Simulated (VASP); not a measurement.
# Y2C (R-3m) in VASP: notebook

Y2C is run at these levels: PBEsol; tasks: single point, relaxation of shape and atoms at fixed volume.

Program: VASP 6.6.1. These are calculated values, not measurements. Logs are shortened: lines on timing, memory, paths and dates and some standing lists are left out, and cuts for length are marked.

## Step 1: The cell of the first run

It takes space group R-3m (No. 166, trigonal). Conventional cell: a = 3.550 Å, b = 3.550 Å, c = 18.045 Å, α = 90.00°, β = 90.00°, γ = 120.00°. Within 3.2 Å of Y (site symmetry 3m) lie 3 C at 2.44 Å. Within 3.2 Å of C (site symmetry -3m) lie 6 Y at 2.44 Å.

## Step 2: Single point, PBEsol (21.88 Å³/atom)

Contents of INCAR:

```
ALGO = Normal ; EDIFF = 1E-6
ENCUT = 600 ; GGA = PS
GGA_COMPAT = False ; ISIF = 2
ISMEAR = -1 ; LASPH = True
LCHARG = False ; LREAL = False
LWAVE = False ; NBANDS = 20
NELM = 120 ; PREC = Accurate
SIGMA = 0.15
```

Contents of KPOINTS:

```
k-points
0
Gamma
  12 12 12
```

Contents of POSCAR:

```
Y2C
1.0
    1.7748791130      1.0247269338      6.0148617815
   -1.7748791130      1.0247269338      6.0148617815
    0.0000000000     -2.0494538672      6.0148617816
Y C
2 1
Direct
    0.2595510748      0.2595510748      0.2595510748
    0.7404489252      0.7404489252      0.7404489252
    0.0000000000      0.0000000000      0.0000000000
```

Potentials or basis: VASP PAW PBE potentials, release 64 (Y_sv, C).

Command:

```bash
> cat potpaw_PBE.64/Y_sv/POTCAR potpaw_PBE.64/C/POTCAR > POTCAR
> mpirun -np 1 vasp_std > vasp.out
```

OUTCAR:

```text
EDIFF = 1E-6
   ENCUT = 600
   GGA = PS
   ISIF = 2
   ISMEAR = -1
   LASPH = True
   LREAL = False
   NELM = 120
   PREC = Accurate

 ion  position               nearest neighbor table
   1  0.260  0.260  0.260-   3 2.44   3 2.44   3 2.44   2 3.36   2 3.36   2 3.36   2 3.93   2 3.93
                             2 3.93
   2  0.740  0.740  0.740-   3 2.44   3 2.44   3 2.44   1 3.36   1 3.36   1 3.36   1 3.93   1 3.93
                             1 3.93
   3  0.000  0.000  0.000-   2 2.44   2 2.44   1 2.44   1 2.44   2 2.44   1 2.44

  LATTYP: Found a trigonal (rhomboedric) cell.
 ALAT       =     6.3544333662
 COS(alpha) =     0.8439679218

  Lattice vectors:

 A1 = (   1.7748791130,   1.0247269338,   6.0148617815)
 A2 = (  -1.7748791130,   1.0247269338,   6.0148617815)
 A3 = (   0.0000000000,  -2.0494538672,   6.0148617816)

Analysis of symmetry for initial positions (statically):
=====================================================================
 Subroutine PRICEL returns:
 Original cell was already a primitive cell.

 Routine SETGRP: Setting up the symmetry group for a
 trigonal (rhombohedral) supercell.

 Subroutine GETGRP returns: Found 12 space group operations
 (whereof 12 operations were pure point group operations)
 out of a pool of 12 trial point group operations.

The static configuration has the point symmetry D_3d.

Analysis of symmetry for dynamics (positions and initial velocities):
=====================================================================
 Subroutine PRICEL returns:
 Original cell was already a primitive cell.

 Routine SETGRP: Setting up the symmetry group for a
 trigonal (rhombohedral) supercell.

 Subroutine GETGRP returns: Found 12 space group operations
 (whereof 12 operations were pure point group operations)
 out of a pool of 12 trial point group operations.

The dynamic configuration has the point symmetry D_3d.

 Subroutine INISYM returns: Found 12 space group operations
 (whereof 12 operations are pure point group operations),
 and found     1 'primitive' translations

----------------------------------------------------------------------------------------

                                     Primitive cell

  volume of cell :      65.6378

  direct lattice vectors                    reciprocal lattice vectors
     1.774879113  1.024726934  6.014861781     0.281709327  0.162644956  0.055418286
    -1.774879113  1.024726934  6.014861781    -0.281709327  0.162644956  0.055418286
     0.000000000 -2.049453867  6.014861782     0.000000000 -0.325289911  0.055418286

  length of vectors
     6.354433366  6.354433366  6.354433366     0.329976837  0.329976837  0.329976837

  position of ions in fractional coordinates (direct lattice)
     0.259551075  0.259551075  0.259551075
     0.740448925  0.740448925  0.740448925
     0.000000000  0.000000000  0.000000000

  ion indices of the primitive-cell ions
   primitive index   ion index
                 1           1
                 2           2
                 3           3

----------------------------------------------------------------------------------------

 KPOINTS: k-points

Automatic generation of k-mesh.
 Grid dimensions read from file:
 generate k-points for:   12   12   12

 Generating k-lattice:

  Cartesian coordinates                     Fractional coordinates (reciprocal lattice)
     0.023475777  0.013553746  0.004618191     0.083333333  0.000000000  0.000000000
    -0.023475777  0.013553746  0.004618191     0.000000000  0.083333333  0.000000000
     0.000000000 -0.027107493  0.004618191     0.000000000  0.000000000  0.083333333

  Length of vectors
     0.027498070  0.027498070  0.027498070

  Shift w.r.t. Gamma in fractional coordinates (k-lattice)
     0.000000000  0.000000000  0.000000000

 Subroutine IBZKPT returns following result:
 ===========================================

 Found    189 irreducible k-points:

 Following reciprocal coordinates:
            Coordinates               Weight
  0.000000  0.000000  0.000000      1.000000
  0.083333 -0.000000 -0.000000      6.000000
  0.166667 -0.000000 -0.000000      6.000000
  0.250000  0.000000 -0.000000      6.000000
  0.333333  0.000000 -0.000000      6.000000
  0.416667  0.000000 -0.000000      6.000000
[... 16 lines left out ...]
  0.500000  0.166667  0.000000     12.000000
 -0.416667  0.166667  0.000000     12.000000
 [... further k-points ...]
   k-points           NKPTS =    189   k-points in BZ     NKDIM =    189   number of bands    NBANDS=     20
   number of dos      NEDOS =    301   number of ions     NIONS =      3
   total plane-waves  NPLWV = 157464
   dimension x,y,z NGX =    54 NGY =   54 NGZ =   54
   dimension x,y,z NGXF=   108 NGYF=  108 NGZF=  108
   ions per type =               2   1
   NGX,Y,Z   is equivalent  to a cutoff of  14.13, 14.13, 14.13 a.u.
   NGXF,Y,Z  is equivalent  to a cutoff of  28.26, 28.26, 28.26 a.u.
 SYSTEM =  unknown system
   PREC   = accura    normal or accurate (medium, high low for compatibility)
   ISTART =      0    job   : 0-new  1-cont  2-samecut
   ICHARG =      2    charge: 1-file 2-atom 10-const
   ISPIN  =      1    spin polarized calculation?
   LNONCOLLINEAR =      F non collinear calculations
   LSORBIT =      F    spin-orbit coupling
   LASPH  =      T    aspherical Exc in radial PAW
   ENCUT  =  600.0 eV  44.10 Ry    6.64 a.u.  12.69 12.69 12.69*2*pi/ulx,y,z
   NELM   =    120;   NELMIN=  2; NELMDL= -5     # of ELM steps
   EDIFF  = 0.1E-05   stopping-criterion for ELM
   LREAL  =      F    real-space projection
   EDIFFG = 0.1E-04   stopping-criterion for IOM
   NSW    =      0    number of steps for IOM
   IBRION =     -1    ionic relax: 0-MD 1-quasi-New 2-CG
   NFREE  =      0    steps in history (QN), initial steepest desc. (CG)
   ISIF   =      2    stress and relaxation
   ISYM   =      2    0-nonsym 1-usesym 2-fastsym
   POTIM  = 0.5000    time-step for ionic-motion
   TEBEG  =    0.0;   TEEND  =   0.0 temperature during run
   PSTRESS=    0.0 pullay stress
   NELECT =      26.0000    total number of electrons
   NUPDOWN=      -1.0000    fix difference up-down
   EMIN   =  10.00;   EMAX   =-10.00  energy-range for DOS
   EFERMI =   0.00;   METHOD = LEGACY
   ISMEAR =    -1;   SIGMA  =   0.15  broadening in eV -4-tet -1-fermi 0-gaus
   EFERMI_NEDOS =   21; number of points for ismear=-14 and -15
   IALGO  =     38    algorithm
   IMIX   =      4    mixing-type and parameters
     AMIX     =   0.40;   BMIX     =  1.00
     AMIX_MAG =   1.60;   BMIX_MAG =  1.00
  volume/ion in A,a.u.               =      21.88       147.65
  Fermi-wavevector in a.u.,A,eV,Ry     =   1.202305  2.272027 19.667731  1.445537
  Thomas-Fermi vector in A             =   2.338090
   LORBIT       =      0    0 simple, 1 ext, 2 COOP (PROOUT), +10 PAW based schemes
   GGA     = PS    functional components
   LHFCALC =     F    Hartree Fock is set to
   AEXX    =    0.0000 exact exchange contribution
   IVDW    =     0    specifies the selected vdW correction
   LEPSILON=     F    determine dielectric tensor
   LRPA    =     F    only Hartree local field effects (RPA)
 non-spin polarized calculation
  energy-cutoff  :      600.00
  volume of cell :       65.64
 maximum number of plane-waves:      2217
 NGX is ok and might be reduce to    54
   NGX = 25   NGY = 25   NGZ = 25

 number of electron      26.0000000 magnetization

 Free energy of the ion-electron system (eV)
  ---------------------------------------------------
  ext. energy  EPLUGINS =         0.00000000
  ---------------------------------------------------
  free energy    TOTEN  =       -24.36768552 eV

  energy without entropy =      -24.18677354  energy(sigma->0) =      -24.27722953

 E-fermi :   3.4167     XC(G=0): -10.1180

 val. band max:        3.4162165745   @ k =  -0.3333   0.4167   0.1667
 cond. band min:       3.4214641557   @ k =  -0.3333   0.3333   0.2500
 fundamental gap:      0.0052475812
 Fermi energy:         3.4166766413

 k-point     1 :       0.0000    0.0000    0.0000
  band No.  band energies     occupation
      1     -38.3557      2.00000
      2     -38.2664      2.00000
      3     -18.8176      2.00000
      4     -18.1814      2.00000
      5     -18.1814      2.00000
      6     -18.1006      2.00000
[... 12 lines left out ...]
     19       7.7201      0.00000
     20       8.4316      0.00000

 k-point     2 :       0.0833   -0.0000   -0.0000
  band No.  band energies     occupation
      1     -38.3506      2.00000
      2     -38.2642      2.00000
      3     -18.8034      2.00000
      4     -18.2263      2.00000
      5     -18.1930      2.00000
      6     -18.1377      2.00000
[... 12 lines left out ...]
     19       8.0416      0.00000
     20       8.6017      0.00000

 k-point     3 :       0.1667   -0.0000   -0.0000
  band No.  band energies     occupation
      1     -38.3364      2.00000
      2     -38.2583      2.00000
      3     -18.7653      2.00000
      4     -18.3388      2.00000
      5     -18.2334      2.00000
      6     -18.2236      2.00000
[... 12 lines left out ...]
     19       7.8240      0.00000
     20       8.7164      0.00000

 k-point     4 :       0.2500    0.0000   -0.0000
  band No.  band energies     occupation
      1     -38.3162      2.00000
      2     -38.2512      2.00000
      3     -18.7226      2.00000
      4     -18.4815      2.00000
      5     -18.3460      2.00000
      6     -18.2637      2.00000
[... 429 lines left out ...]
 k-point    23 :       0.5000    0.1667    0.0000
  band No.  band energies     occupation
      1     -38.2684      2.00000
      2     -38.2439      2.00000
      3     -18.7574      2.00000
      4     -18.6469      2.00000
      5     -18.4646      2.00000
      6     -18.3582      2.00000
[... 12 lines left out ...]
     19       8.7917      0.00000
     20       8.9539      0.00000

 k-point    24 :      -0.4167    0.1667    0.0000
  band No.  band energies     occupation
      1     -38.2613      2.00000
      2     -38.2446      2.00000
      3     -18.7719      2.00000
      4     -18.6657      2.00000
      5     -18.4642      2.00000
      6     -18.3832      2.00000
[... 12 lines left out ...]
     19       8.5355      0.00000
     20       9.1039      0.00000

 [... further k-points ...]

------------------------ aborting loop because EDIFF is reached ----------------------------------------

  FORCE on cell =-STRESS in cart. coord.  units (eV):
  Direction    XX          YY          ZZ          XY          YZ          ZX
  --------------------------------------------------------------------------------------
  -------------------------------------------------------------------------------------
  Total        0.4750445      0.4750445      0.4717843      0.0000000     -0.0000000      0.0000000
  in kB       11.5955418     11.5955418     11.5159630      0.0000000     -0.0000000      0.0000000
  external PRESSURE =      11.5690155 kB  Pullay stress =       0.0000000 kB

 VOLUME and BASIS-vectors are now :
 -----------------------------------------------------------------------------
  energy-cutoff  :      600.00
  volume of cell :       65.64
      direct lattice vectors                 reciprocal lattice vectors
     1.774879113  1.024726934  6.014861781     0.281709327  0.162644956  0.055418286
    -1.774879113  1.024726934  6.014861781    -0.281709327  0.162644956  0.055418286
     0.000000000 -2.049453867  6.014861782     0.000000000 -0.325289911  0.055418286

 POSITION                                       TOTAL-FORCE (eV/Angst)
 -----------------------------------------------------------------------------------
      0.00000      0.00000      4.68349         0.000000      0.000000      0.002923
      0.00000      0.00000     13.36109         0.000000     -0.000000     -0.002923
      0.00000      0.00000      0.00000        -0.000000      0.000000     -0.000000
 -----------------------------------------------------------------------------------
    total drift:                                0.000000      0.000000     -0.000000

  FREE ENERGIE OF THE ION-ELECTRON SYSTEM (eV)
  ---------------------------------------------------
  free  energy   TOTEN  =       -24.3676855190 eV

  energy  without entropy=      -24.1867735440  energy(sigma->0) =      -24.27722953
```

Run time: 8.6 min. Hardware: 1 thread of Intel Xeon 6975P-C (Granite Rapids), shared host; peak memory 0.64 GiB.

What came out:

| Item | Value |
| --- | --- |
| Free energy | -24.3677 eV |
| Pressure | 1.2 GPa |
| Band gap on the k mesh | zero (bands 13 and 14 overlap by 0.40 eV) |

Forces on the atoms (eV/Å):
```
Y    0.000  0.000  0.003
Y    0.000  0.000 -0.003
C    0.000  0.000  0.000
```

Levels at points of the mesh, in eV from the Fermi level:
```tsv
k point	band 10	band 11	band 12	band 13	band 14	band 15	band 16	band 17
(0.00, 0.00, 0.00)	-3.52	-1.92	-1.37	-1.37	2.17	2.19	2.19	4.08
(0.50, 0.00, 0.00)	-2.94	-1.57	-1.16	-0.33	-0.05	0.89	3.58	3.94
(0.50, 0.50, 0.00)	-3.30	-1.43	-1.26	-0.53	-0.02	1.46	3.78	4.52
(0.50, 0.50, 0.50)	-4.08	-1.31	-1.31	-0.73	0.99	2.38	2.38	3.94
```

Caveat: the PAW data sets were made with another functional, which shifts forces and pressure a little.

(Continued in part 2 of 2.)
